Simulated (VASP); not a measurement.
## Ba8Si7 (a cell with a defect): single point with PBE

The system is Ba8Si7 (a cell with a defect).

```
Ba Si
1.0
    10.13050    0.00000    0.00000
     2.53262   -6.00869    0.00000
     0.00000    0.00000   -8.32321
Ba Si
8 7
Direct
  0.07551 0.72367 0.38150
  0.43074 0.27965 0.12464
  0.07537 0.72383 0.86806
  0.42760 0.28078 0.62457
  0.56432 0.73180 0.38148
  0.92823 0.26234 0.12472
  0.56445 0.73217 0.86818
  0.92767 0.28440 0.62463
  0.21943 0.11669 0.37178
  0.27814 0.88244 0.12473
  0.21940 0.11677 0.87764
  0.27603 0.89081 0.62474
  0.72052 0.11758 0.38671
  0.71998 0.11920 0.86201
  0.77913 0.88524 0.62477
```

```json
{
  "Program": "VASP 6.6.1",
  "Task": "single point",
  "Functional": "PBE",
  "Potentials or basis": "VASP PAW PBE potentials, release 64 (Ba_sv, Si)",
  "Cutoff": "520 eV",
  "k mesh": "2 × 2 × 2",
  "Occupations": "gaussian, width 0.1 eV",
  "Spin": "no spin polarisation",
  "Dipole correction": "no",
  "Further INCAR settings": "LREAL = Auto; ALGO = Fast; EDIFF = 1e-06; NBANDS = 67"
}
```

* Pressure: 0.5 GPa
* Largest force: 0.071 eV/Å
* Band gap on the k mesh: none (metal or under the smearing width)

Forces on the atoms (eV/Å):
```
Ba  -0.024  0.057  0.028
Ba   0.018 -0.035  0.000
Ba  -0.024  0.055 -0.028
Ba  -0.002 -0.062  0.000
Ba   0.021  0.061  0.030
Ba  -0.022 -0.062  0.000
Ba   0.021  0.060 -0.030
Ba   0.009 -0.068  0.000
Si  -0.001  0.009 -0.001
Si   0.012 -0.008  0.000
Si  -0.001  0.009  0.002
Si   0.004 -0.018  0.000
Si  -0.004  0.019 -0.021
Si  -0.003  0.020  0.019
Si  -0.004 -0.037  0.001
```

Stress tensor (GPa, compression positive):
```
-0.41 -0.10  0.00
-0.10 -0.08  0.00
 0.00  0.00  2.10
```

Levels at points of the mesh, in eV from the Fermi level:
| k point | band 50 | band 51 | band 52 | band 53 | band 54 | band 55 | band 56 | band 57 | band 58 | band 59 |
| --- | --- | --- | --- | --- | --- | --- | --- | --- | --- | --- |
| (0.00, 0.00, 0.00) | -1.19 | -0.96 | -0.94 | -0.50 | -0.08 | 0.09 | 0.21 | 0.33 | 0.57 | 0.78 |
| (0.50, 0.00, 0.00) | -0.92 | -0.77 | -0.61 | -0.53 | 0.09 | 0.16 | 0.23 | 0.31 | 0.32 | 0.37 |
| (0.00, 0.50, 0.00) | -1.06 | -0.96 | -0.95 | -0.21 | -0.11 | -0.05 | 0.18 | 0.31 | 0.75 | 0.78 |
| (0.50, 0.50, 0.00) | -0.90 | -0.85 | -0.54 | -0.50 | -0.09 | 0.00 | 0.23 | 0.34 | 0.48 | 0.63 |
| (0.00, 0.00, 0.50) | -0.93 | -0.76 | -0.47 | -0.46 | -0.25 | 0.17 | 0.33 | 0.43 | 0.73 | 0.74 |
| (0.50, 0.00, 0.50) | -0.99 | -0.66 | -0.44 | -0.43 | -0.26 | 0.35 | 0.51 | 0.51 | 0.67 | 0.78 |
| (0.00, 0.50, 0.50) | -0.97 | -0.83 | -0.46 | -0.34 | -0.06 | 0.31 | 0.35 | 0.37 | 0.58 | 0.65 |
| (0.50, 0.50, 0.50) | -1.00 | -0.84 | -0.41 | -0.33 | -0.20 | 0.28 | 0.41 | 0.43 | 0.51 | 0.65 |

Run time: 22 min on 1 thread of Intel(R) Xeon(R) Platinum 8375C CPU @ 2.90GHz (Ice Lake), on a shared host, peak memory 0.6 GiB.

Caveat: the k mesh is coarse (spacing up to 0.52 Å⁻¹), so the values aren't converged. Spin-orbit coupling is left out, which matters for the levels of Ba.
